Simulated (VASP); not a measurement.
# Gap, carriers and strain in TlBr (Fm-3m), part 6 of 8

Aim: the gap of TlBr, the masses at its band edges and their response to strain. The start is a computed cell from the Materials Project.

VASP 6.6.1, plane waves and PAW; the level of theory is named at each step.

So far, least gap on mesh and path (eV): step 3 (bands on a dense mesh, LDA) 1.93; step 5 (bands with spin-orbit coupling, LDA, spin-orbit coupling) 1.75; step 8 (bands on the mesh of the strain series, LDA) 1.93.

## Step 10: Bands of the strained cell, strain hydrostatic -0.5 %

Level of this step: LDA; plane waves and PAW (Tl_d, Br) (VASP).

The gap is read at the strained, relaxed geometry.

Input file INCAR:

```
SYSTEM = TlBr
PREC = Accurate
ENCUT = 400
EDIFF = 1E-06
NELM = 100
ISMEAR = 0
SIGMA = 0.02
LREAL = .FALSE.
ALGO = Normal
GGA = CA
NBANDS = 22
LORBIT = 11
LWAVE = .FALSE.
LCHARG = .FALSE.
KPAR = 4
ISIF = 2
```

Input file POSCAR:

```
TlBr
1.0
    0.0000000000      3.3253317900      3.3253317900
    3.3253317900      0.0000000000      3.3253317900
    3.3253317900      3.3253317900      0.0000000000
Tl Br
1 1
Direct
    0.0000000000      0.0000000000      0.0000000000
    0.5000000000      0.5000000000      0.5000000000
```

Input file KPOINTS:

```
Automatic mesh
0
Gamma
8 8 8
0 0 0
```

Input file KPOINTS_OPT:

```
Line mode
16
Line-mode
Reciprocal
  0.00000000   0.00000000   0.00000000 GAMMA
  0.50000000   0.00000000   0.50000000 X

  0.50000000   0.00000000   0.50000000 X
  0.50000000   0.25000000   0.75000000 W

  0.50000000   0.25000000   0.75000000 W
  0.37500000   0.37500000   0.75000000 K

  0.37500000   0.37500000   0.75000000 K
  0.00000000   0.00000000   0.00000000 GAMMA

  0.00000000   0.00000000   0.00000000 GAMMA
  0.50000000   0.50000000   0.50000000 L

  0.50000000   0.50000000   0.50000000 L
  0.62500000   0.25000000   0.62500000 U

  0.62500000   0.25000000   0.62500000 U
  0.50000000   0.25000000   0.75000000 W

  0.50000000   0.25000000   0.75000000 W
  0.50000000   0.50000000   0.50000000 L

  0.50000000   0.50000000   0.50000000 L
  0.37500000   0.37500000   0.75000000 K

  0.62500000   0.25000000   0.62500000 U
  0.50000000   0.00000000   0.50000000 X
```

The projector-augmented-wave data sets are Tl_d and Br (LDA family, release 64).

Launch:

```console
> mpirun -np 4 vasp_std
```

The program printed:

```text
[... set-up lines as in an earlier step ...]
 entering main loop
       N       E                     dE             d eps       ncg     rms          rms(c)
DAV:   1     0.832331991515E+02    0.83233E+02   -0.79449E+03  1332   0.621E+02
DAV:   2    -0.309279122734E+01   -0.86326E+02   -0.83289E+02  1522   0.167E+02
DAV:   3    -0.665083758200E+01   -0.35580E+01   -0.35436E+01  1576   0.285E+01
DAV:   4    -0.667600631545E+01   -0.25169E-01   -0.25167E-01  1450   0.284E+00
DAV:   5    -0.667633022406E+01   -0.32391E-03   -0.32391E-03  1576   0.317E-01    0.284E+00
DAV:   6    -0.648450880447E+01    0.19182E+00   -0.27408E-01  1408   0.205E+00    0.164E+00
DAV:   7    -0.646839009633E+01    0.16119E-01   -0.79905E-02  1480   0.926E-01    0.856E-01
DAV:   8    -0.646759453954E+01    0.79556E-03   -0.13044E-02  1468   0.531E-01    0.238E-01
DAV:   9    -0.646688934442E+01    0.70520E-03   -0.19203E-03  1444   0.181E-01    0.713E-02
DAV:  10    -0.646694068735E+01   -0.51343E-04   -0.15926E-04  1516   0.503E-02    0.871E-03
DAV:  11    -0.646694179420E+01   -0.11068E-05   -0.50231E-06  1498   0.889E-03    0.883E-03
DAV:  12    -0.646694207255E+01   -0.27835E-06   -0.82217E-07  1276   0.412E-03
   1 F= -.64669421E+01 E0= -.64669421E+01  d E =-.627959E-25
 Start KPOINTS_OPT (optional k-point list driver)
k-point batch [1-29\160]
       N       E                     dE             ncg
DAV:   1    -0.993339892481E+03   -0.12123E+05     1340
DAV:   2    -0.347554343690E+04   -0.24822E+04     1560
DAV:   3    -0.357031469263E+04   -0.94771E+02     1610
DAV:   4    -0.357099896767E+04   -0.68428E+00     1408
DAV:   5    -0.357100821092E+04   -0.92433E-02     1648
DAV:   6    -0.357100840449E+04   -0.19357E-03     1478
DAV:   7    -0.357100841006E+04   -0.55659E-05     1588
DAV:   8    -0.357100841022E+04   -0.15924E-06     1040
[...]
k-point batch [146-160\160]
       N       E                     dE             ncg
DAV:   1     0.653051218078E+04   -0.87231E+04      692
DAV:   2     0.526606911669E+04   -0.12644E+04      842
DAV:   3     0.522117767160E+04   -0.44891E+02      816
DAV:   4     0.522083389205E+04   -0.34378E+00      726
DAV:   5     0.522082868492E+04   -0.52071E-02      882
DAV:   6     0.522082858674E+04   -0.98179E-04      750
DAV:   7     0.522082858385E+04   -0.28926E-05      904
DAV:   8     0.522082858378E+04   -0.67944E-07      522
```

The job ended after 38 s (4 MPI ranks of AMD EPYC 7R43, shared host; peak memory 0.62 GiB; 2.5 min of CPU time).

OUTCAR, selected parts (step 10):

```text
   NELECT =      20.0000    total number of electrons

 E-fermi :   1.4145

 k-point     1 :       0.0000    0.0000    0.0000
  band No.  band energies     occupation
    ...
      6      -8.7293      2.00000
      7      -3.0572      2.00000
      8      -0.3975      2.00000
      9      -0.3975      2.00000
     10      -0.3975      2.00000
     11       7.3207      0.00000
     12       7.3207      0.00000
     13       7.3207      0.00000
     14       9.2075      0.00000
     15       9.2075      0.00000
    ...

  Total       -0.9887255     -0.9887255     -0.9887255      0.0000000      0.0000000      0.0000000
  in kB      -21.5402813    -21.5402813    -21.5402813      0.0000000      0.0000000      0.0000000
  external PRESSURE =     -21.5402813 kB  Pullay stress =       0.0000000 kB

 POSITION                                       TOTAL-FORCE (eV/Angst)
 -----------------------------------------------------------------------------------
      0.00000      0.00000      0.00000         0.000000     -0.000000      0.000000
      3.32533      3.32533      3.32533        -0.000000      0.000000     -0.000000
 -----------------------------------------------------------------------------------
    total drift:                                0.000000     -0.000000     -0.000000

  FREE ENERGIE OF THE ION-ELECTRON SYSTEM (eV)
  ---------------------------------------------------
  free  energy   TOTEN  =        -6.4669420725 eV

  energy  without entropy=       -6.4669420725  energy(sigma->0) =       -6.46694207

[... 9 parts as in an earlier step ...]

[... 8 further parts left out ...]
```

This step gave:

| Quantity | Value |
| --- | --- |
| bands | 22 |
| Fermi energy | 1.415 eV |
| pressure | -2.154 GPa |
| least gap on mesh and path | 1.878 eV |
| least direct gap on mesh and path | 1.878 eV |

Electronic bands along the path, in eV, zero at the valence-band top; v1 is the highest filled band, c1 the lowest empty one:

| point | v4 | v3 | v2 | v1 | c1 | c2 | c3 | c4 |
| --- | --- | --- | --- | --- | --- | --- | --- | --- |
| Γ | -4.33 | -1.67 | -1.67 | -1.67 | 6.05 | 6.05 | 6.05 | 7.93 |
| 0.53 of the way | -4.70 | -1.98 | -1.98 | -1.15 | 3.47 | 5.59 | 5.59 | 6.20 |
| X | -4.01 | -3.12 | -2.23 | -2.23 | 5.05 | 5.57 | 5.80 | 5.80 |
| 0.47 of the way | -4.28 | -3.01 | -2.36 | -1.63 | 4.80 | 4.98 | 5.04 | 6.86 |
| W | -4.51 | -2.69 | -2.69 | -0.86 | 3.68 | 4.86 | 4.86 | 8.75 |
| 0.53 of the way | -4.55 | -2.84 | -2.32 | -1.10 | 3.83 | 4.89 | 4.89 | 7.69 |
| K | -4.58 | -2.88 | -1.97 | -1.41 | 3.94 | 4.90 | 4.98 | 7.22 |
| 0.47 of the way | -4.95 | -2.10 | -1.48 | -0.51 | 2.86 | 4.29 | 4.93 | 8.61 |
| Γ | -4.33 | -1.67 | -1.67 | -1.67 | 6.05 | 6.05 | 6.05 | 7.93 |
| 0.53 of the way | -4.93 | -1.58 | -1.58 | -0.80 | 3.32 | 4.67 | 4.67 | 7.71 |
| L | -5.30 | -1.50 | -1.50 | 0.00 | 1.88 | 3.95 | 3.95 | 8.62 |
| 0.47 of the way | -5.10 | -2.06 | -1.66 | -0.56 | 2.60 | 4.27 | 4.44 | 8.54 |
| U | -4.58 | -2.88 | -1.97 | -1.41 | 3.94 | 4.90 | 4.98 | 7.22 |
| 0.47 of the way | -4.55 | -2.84 | -2.32 | -1.10 | 3.83 | 4.89 | 4.89 | 7.69 |
| W | -4.51 | -2.69 | -2.69 | -0.86 | 3.68 | 4.86 | 4.86 | 8.75 |
| 0.47 of the way | -4.96 | -2.25 | -1.96 | -0.68 | 2.92 | 4.50 | 4.61 | 8.73 |
| L | -5.30 | -1.50 | -1.50 | 0.00 | 1.88 | 3.95 | 3.95 | 8.62 |
| 0.47 of the way | -5.10 | -2.06 | -1.66 | -0.56 | 2.60 | 4.27 | 4.44 | 8.54 |
| K | -4.58 | -2.88 | -1.97 | -1.41 | 3.94 | 4.90 | 4.98 | 7.22 |
| jump to U | -4.58 | -2.88 | -1.97 | -1.41 | 3.94 | 4.90 | 4.98 | 7.22 |
| 0.47 of the way | -4.23 | -3.05 | -2.15 | -1.94 | 4.84 | 5.00 | 5.51 | 6.38 |
| X | -4.01 | -3.12 | -2.23 | -2.23 | 5.05 | 5.57 | 5.80 | 5.80 |

Of the projections kept (Tl, Br), the largest for each band there; the rest of the weight can lie on other orbitals:

| point | v4 | v3 | v2 | v1 | c1 | c2 | c3 | c4 |
| --- | --- | --- | --- | --- | --- | --- | --- | --- |
| Γ | Tl 0.89 | Br 0.97 | Br 0.97 | Br 0.97 | Tl 0.90 | Tl 0.90 | Tl 0.90 | Br 0.57 |
| X | Tl 0.98 | Br 0.88 | Br 0.93 | Br 0.93 | Br 0.61 | Tl 0.54 | Tl 0.67 | Tl 0.67 |
| W | Tl 0.86 | Br 0.90 | Br 0.90 | Br 0.77 | Tl 0.88 | Br 0.56 | Br 0.56 | Tl 0.72 |
| K | Tl 0.84 | Br 0.89 | Br 0.94 | Br 0.68 | Tl 0.59 | Br 0.59 | Tl 0.73 | Tl 0.69 |
| Γ | Tl 0.89 | Br 0.97 | Br 0.97 | Br 0.97 | Tl 0.90 | Tl 0.90 | Tl 0.90 | Br 0.57 |
| L | Tl 0.77 | Br 0.96 | Br 0.96 | Br 0.62 | Tl 0.78 | Tl 0.91 | Tl 0.91 | Br 0.58 |

The electronic bands as a text plot (rows in eV, shown from -5.3 to 7.9 only):

```
    7.6 |++         +  + +      +  ++++       + +            +
    7.1 |  +            +                      +              +
    6.5 |   +      +                                           +
    6.0 |+++ ++++++             ++++                            +
    5.4 |   +++ +++           +++  ++                         +++
    4.9 | +     +++++++++++++++++   +++      ++++++++       +++++
    4.3 |  +   +    +     ++++       + ++  +++       +++ +++  +
    3.8 |   + +      +++++    ++         ++   ++++++    ++   +
    3.2 |    +            +           +      +      +       +
    2.7 |                  +++         +    +        ++    +
    2.1 |                               ++++           ++++
    1.6 |
    1.0 |
    0.5 |
   -0.1 |                               ****           ****
   -0.6 |             *    ****       **    *     *****    *
   -1.2 | *****     ** ****    **   **       *****          **
   -1.7 |*****     *     ***********************     ***********
   -2.3 |     *******  **  ***              **  ** ***     *  ***
   -2.8 |       * *********                   ******        ****
   -3.4 |        *                                              *
   -3.9 |        **                                            **
   -4.5 |********  *******     *******        ******         **
   -5.0 |                 *****       ********      *********
         Γ       X    W  K        Γ      L     U  W     L   K|U X
```

On this path the gap is direct, 1.88 eV, with the valence top at L and the conduction bottom at L.

## Step 11: Strained cell, atoms relaxed, strain hydrostatic 0.5 %

Edit INCAR of step 10 so:

```diff
@@ -10,3 +10,3 @@
 GGA = CA
-NBANDS = 22
+NBANDS = 16
 LORBIT = 11
@@ -15,2 +15,5 @@
 KPAR = 4
+IBRION = 2
+NSW = 30
 ISIF = 2
+EDIFFG = -0.003
```

Input file POSCAR:

```
TlBr
1.0
    0.0000000000      3.3587522100      3.3587522100
    3.3587522100      0.0000000000      3.3587522100
    3.3587522100      3.3587522100      0.0000000000
Tl Br
1 1
Direct
    0.0000000000      0.0000000000      0.0000000000
    0.5000000000      0.5000000000      0.5000000000
```

KPOINTS is that of step 10.

Launch:

```console
> mpirun -np 4 vasp_std
```

The program printed:

```text
[... set-up lines as in an earlier step ...]
 entering main loop
       N       E                     dE             d eps       ncg     rms          rms(c)
DAV:   1     0.814880847502E+02    0.81488E+02   -0.82769E+03   976   0.847E+02
DAV:   2    -0.339813242983E+01   -0.84886E+02   -0.83006E+02  1192   0.197E+02
DAV:   3    -0.664225753852E+01   -0.32441E+01   -0.32397E+01  1096   0.349E+01
DAV:   4    -0.666258797794E+01   -0.20330E-01   -0.20330E-01  1304   0.328E+00
[...]
DAV:  10    -0.643480354450E+01   -0.54404E-04   -0.12184E-04  1128   0.593E-02    0.103E-02
DAV:  11    -0.643480558794E+01   -0.20434E-05   -0.28791E-06  1256   0.110E-02    0.866E-03
DAV:  12    -0.643480555420E+01    0.33738E-07   -0.11630E-06   856   0.787E-03
   1 F= -.64348056E+01 E0= -.64348056E+01  d E =-.643481E+01
[...]
reached required accuracy - stopping structural energy minimisation
```

Run time: 8.4 s. Hardware: 4 MPI ranks; peak memory 0.53 GiB.

Parts of OUTCAR (step 11):

```text
  Total       -1.2142603     -1.2142603     -1.2142603      0.0000000     -0.0000000     -0.0000000
  in kB      -25.6719275    -25.6719275    -25.6719275      0.0000000     -0.0000000     -0.0000000
  external PRESSURE =     -25.6719275 kB  Pullay stress =       0.0000000 kB

 POSITION                                       TOTAL-FORCE (eV/Angst)
 -----------------------------------------------------------------------------------
      0.00000      0.00000      0.00000        -0.000000     -0.000000     -0.000000
      3.35875      3.35875      3.35875         0.000000      0.000000      0.000000
 -----------------------------------------------------------------------------------
    total drift:                                0.000000     -0.000000     -0.000000

  FREE ENERGIE OF THE ION-ELECTRON SYSTEM (eV)
  ---------------------------------------------------
  free  energy   TOTEN  =        -6.4348055542 eV

  energy  without entropy=       -6.4348055542  energy(sigma->0) =       -6.43480555

[... 2 parts as in an earlier step ...]

[... 2 further parts left out ...]
[key lines of the parts left out:]
E-fermi :   1.0834
```

The forces vanish from the start, and no atom moves.

## Step 12: Bands of the strained cell, strain hydrostatic 0.5 %

Edit INCAR of step 11 so:

```diff
@@ -10,3 +10,3 @@
 GGA = CA
-NBANDS = 16
+NBANDS = 22
 LORBIT = 11
@@ -15,5 +15,2 @@
 KPAR = 4
-IBRION = 2
-NSW = 30
 ISIF = 2
-EDIFFG = -0.003
```

POSCAR is that of step 11.

KPOINTS is that of step 11.

KPOINTS_OPT is that of step 10.

Launch:

```console
> mpirun -np 4 vasp_std
```

The program printed:

```text
[... set-up lines as in an earlier step ...]
 entering main loop
       N       E                     dE             d eps       ncg     rms          rms(c)
DAV:   1     0.882284545537E+02    0.88228E+02   -0.78838E+03  1300   0.619E+02
DAV:   2    -0.267178475525E+01   -0.90900E+02   -0.87437E+02  1576   0.168E+02
DAV:   3    -0.663286816793E+01   -0.39611E+01   -0.39440E+01  1510   0.296E+01
DAV:   4    -0.666243030546E+01   -0.29562E-01   -0.29559E-01  1470   0.308E+00
[...]
DAV:  10    -0.643480427980E+01   -0.54184E-04   -0.19091E-04  1528   0.553E-02    0.119E-02
DAV:  11    -0.643480533223E+01   -0.10524E-05   -0.43341E-06  1518   0.937E-03    0.104E-02
DAV:  12    -0.643480559392E+01   -0.26169E-06   -0.66731E-07  1212   0.383E-03
   1 F= -.64348056E+01 E0= -.64348056E+01  d E =-.523014E-23
 Start KPOINTS_OPT (optional k-point list driver)
k-point batch [1-29\160]
       N       E                     dE             ncg
DAV:   1    -0.116334600502E+04   -0.12902E+05     1340
DAV:   2    -0.359357543237E+04   -0.24302E+04     1568
DAV:   3    -0.368679274325E+04   -0.93217E+02     1552
DAV:   4    -0.368746945244E+04   -0.67671E+00     1436
DAV:   5    -0.368747854698E+04   -0.90945E-02     1606
DAV:   6    -0.368747875000E+04   -0.20301E-03     1510
DAV:   7    -0.368747875562E+04   -0.56243E-05     1554
DAV:   8    -0.368747875577E+04   -0.15048E-06      982
[...]
k-point batch [146-160\160]
       N       E                     dE             ncg
DAV:   1     0.675211404055E+04   -0.84477E+04      676
DAV:   2     0.551303149520E+04   -0.12391E+04      834
DAV:   3     0.547079925598E+04   -0.42232E+02      840
DAV:   4     0.547050065004E+04   -0.29861E+00      730
DAV:   5     0.547049662367E+04   -0.40264E-02      882
DAV:   6     0.547049653245E+04   -0.91222E-04      786
DAV:   7     0.547049652988E+04   -0.25679E-05      882
DAV:   8     0.547049652981E+04   -0.73052E-07      476
```

Elapsed: 37 s, on 4 MPI ranks; peak memory 0.63 GiB.

OUTCAR, selected parts (step 12):

```text
  Total       -1.2144038     -1.2144038     -1.2144038      0.0000000      0.0000000     -0.0000000
  in kB      -25.6749622    -25.6749622    -25.6749622      0.0000000      0.0000000     -0.0000000
  external PRESSURE =     -25.6749622 kB  Pullay stress =       0.0000000 kB

 POSITION                                       TOTAL-FORCE (eV/Angst)
 -----------------------------------------------------------------------------------
      0.00000      0.00000      0.00000        -0.000000     -0.000000      0.000000
      3.35875      3.35875      3.35875         0.000000      0.000000      0.000000
 -----------------------------------------------------------------------------------
    total drift:                                0.000000     -0.000000     -0.000000

  FREE ENERGIE OF THE ION-ELECTRON SYSTEM (eV)
  ---------------------------------------------------
  free  energy   TOTEN  =        -6.4348055939 eV

  energy  without entropy=       -6.4348055939  energy(sigma->0) =       -6.43480559

[... 2 parts as in an earlier step ...]

[... 1 further part left out ...]
[key lines of the parts left out:]
E-fermi :   1.1065
```

The electronic bands at the labelled points (eV, zero at the valence-band top; v1 is the highest filled band, c1 the lowest empty one):

| point | v4 | v3 | v2 | v1 | c1 | c2 | c3 | c4 |
| --- | --- | --- | --- | --- | --- | --- | --- | --- |
| Γ | -4.27 | -1.53 | -1.53 | -1.53 | 6.00 | 6.00 | 6.00 | 7.99 |
| 0.47 of the way | -4.58 | -1.76 | -1.76 | -0.91 | 3.48 | 5.57 | 5.57 | 6.49 |
| X | -3.94 | -2.90 | -2.06 | -2.06 | 5.02 | 5.68 | 5.75 | 5.75 |
| 0.53 of the way | -4.23 | -2.77 | -2.21 | -1.38 | 4.59 | 4.94 | 5.01 | 7.08 |
| W | -4.40 | -2.50 | -2.50 | -0.79 | 3.73 | 4.86 | 4.86 | 8.75 |
| 0.47 of the way | -4.42 | -2.62 | -2.20 | -0.97 | 3.84 | 4.87 | 4.88 | 7.83 |
| K | -4.45 | -2.68 | -1.81 | -1.31 | 3.97 | 4.88 | 4.98 | 7.26 |
| 0.53 of the way | -4.76 | -1.84 | -1.35 | -0.60 | 3.20 | 4.48 | 5.07 | 8.36 |
| Γ | -4.27 | -1.53 | -1.53 | -1.53 | 6.00 | 6.00 | 6.00 | 7.99 |
| 0.53 of the way | -4.80 | -1.45 | -1.45 | -0.74 | 3.36 | 4.70 | 4.70 | 7.74 |
| L | -5.13 | -1.38 | -1.38 | 0.00 | 1.98 | 4.02 | 4.02 | 8.61 |
| 0.47 of the way | -4.94 | -1.90 | -1.52 | -0.52 | 2.68 | 4.32 | 4.47 | 8.55 |
| U | -4.45 | -2.68 | -1.81 | -1.31 | 3.97 | 4.88 | 4.98 | 7.26 |
| 0.47 of the way | -4.43 | -2.64 | -2.14 | -1.01 | 3.87 | 4.88 | 4.90 | 7.72 |
| W | -4.40 | -2.50 | -2.50 | -0.79 | 3.73 | 4.86 | 4.86 | 8.75 |
| 0.47 of the way | -4.81 | -2.08 | -1.81 | -0.63 | 2.99 | 4.52 | 4.62 | 8.74 |
| L | -5.13 | -1.38 | -1.38 | 0.00 | 1.98 | 4.02 | 4.02 | 8.61 |
| 0.47 of the way | -4.94 | -1.90 | -1.52 | -0.52 | 2.68 | 4.32 | 4.47 | 8.55 |
| K | -4.45 | -2.68 | -1.81 | -1.31 | 3.97 | 4.88 | 4.98 | 7.26 |
| jump to U | -4.45 | -2.68 | -1.81 | -1.31 | 3.97 | 4.88 | 4.98 | 7.26 |
| 0.53 of the way | -4.10 | -2.85 | -2.00 | -1.85 | 4.98 | 4.98 | 5.54 | 6.33 |
| X | -3.94 | -2.90 | -2.06 | -2.06 | 5.02 | 5.68 | 5.75 | 5.75 |

Of the projections kept (Tl, Br), the largest for each band there; the rest of the weight can lie on other orbitals:

| point | v4 | v3 | v2 | v1 | c1 | c2 | c3 | c4 |
| --- | --- | --- | --- | --- | --- | --- | --- | --- |
| Γ | Tl 0.90 | Br 0.97 | Br 0.97 | Br 0.97 | Tl 0.90 | Tl 0.90 | Tl 0.90 | Br 0.56 |
| X | Tl 0.98 | Br 0.88 | Br 0.93 | Br 0.93 | Br 0.61 | Tl 0.54 | Tl 0.67 | Tl 0.67 |
| W | Tl 0.88 | Br 0.90 | Br 0.90 | Br 0.79 | Tl 0.88 | Br 0.55 | Br 0.55 | Tl 0.72 |
| K | Tl 0.86 | Br 0.89 | Br 0.94 | Br 0.70 | Tl 0.60 | Br 0.58 | Tl 0.74 | Tl 0.69 |
| Γ | Tl 0.90 | Br 0.97 | Br 0.97 | Br 0.97 | Tl 0.90 | Tl 0.90 | Tl 0.90 | Br 0.56 |
| L | Tl 0.78 | Br 0.97 | Br 0.97 | Br 0.64 | Tl 0.79 | Tl 0.91 | Tl 0.91 | Br 0.58 |

The electronic bands as a text plot (rows in eV, shown from -5.1 to 8.0 only):

```
    7.7 |++         +  + +      ++ +++++      + +           +
    7.2 |  +            +                      +             +
    6.6 |   +      +                                          +
    6.1 |++  +++  +              +++                           ++
    5.5 |  ++++++++            ++  ++                          ++
    5.0 | +     +++++++++++++++++   +++       +++++++       +++++
    4.4 |  +   +    +     +++++        +   +++      ++++  +++ +
    3.9 |   + +      ++++      +     +  ++++  +++++    +++   +
    3.3 |    +           ++   +       +      +     ++       +
    2.8 |                  +++         +    +        +     +
    2.2 |                               ++++          +++++
    1.7 |
    1.2 |
    0.6 |
    0.1 |                               ****           ***
   -0.5 |                  ***        **    *       ***   **
   -1.0 | ****      *******   ***   **       *******        **
   -1.6 |******    *     ***********************     **********
   -2.1 |     *******  **  ***              **  ** ***     ** ***
   -2.7 |       ***********                   ******         ****
   -3.2 |
   -3.8 |        **                                             *
   -4.3 |********  *******      *****         ******         ***
   -4.9 |                 ******     *********      *********
         Γ       X    W  K        Γ      L     U  W     L   K|U X
```

The path shows a direct gap of 1.98 eV (valence top at L, conduction bottom at L).

(Continued in part 7 of 8.)

[Lines on the potential files, build, host, timing and source positions are cut from VASP's logs without a mark.]

[Logs are printed without paths, hosts, clocks, repeated set-up lines and the standing remarks that a program may print on its own settings, such as how far it seeks lower states.]

[Hosts, paths, dates, database ids (printed as entryN), source tags and the programs' standing remarks are cut or masked in the printed files.]

[In band tables of VASP the shares of atoms and orbitals are scaled to a sum of 1 inside the atoms' spheres.]

[Gaps and slopes under strain along one axis are those of the sampled path and mesh points; where strain splits equal valleys, another of them can be the edge.]
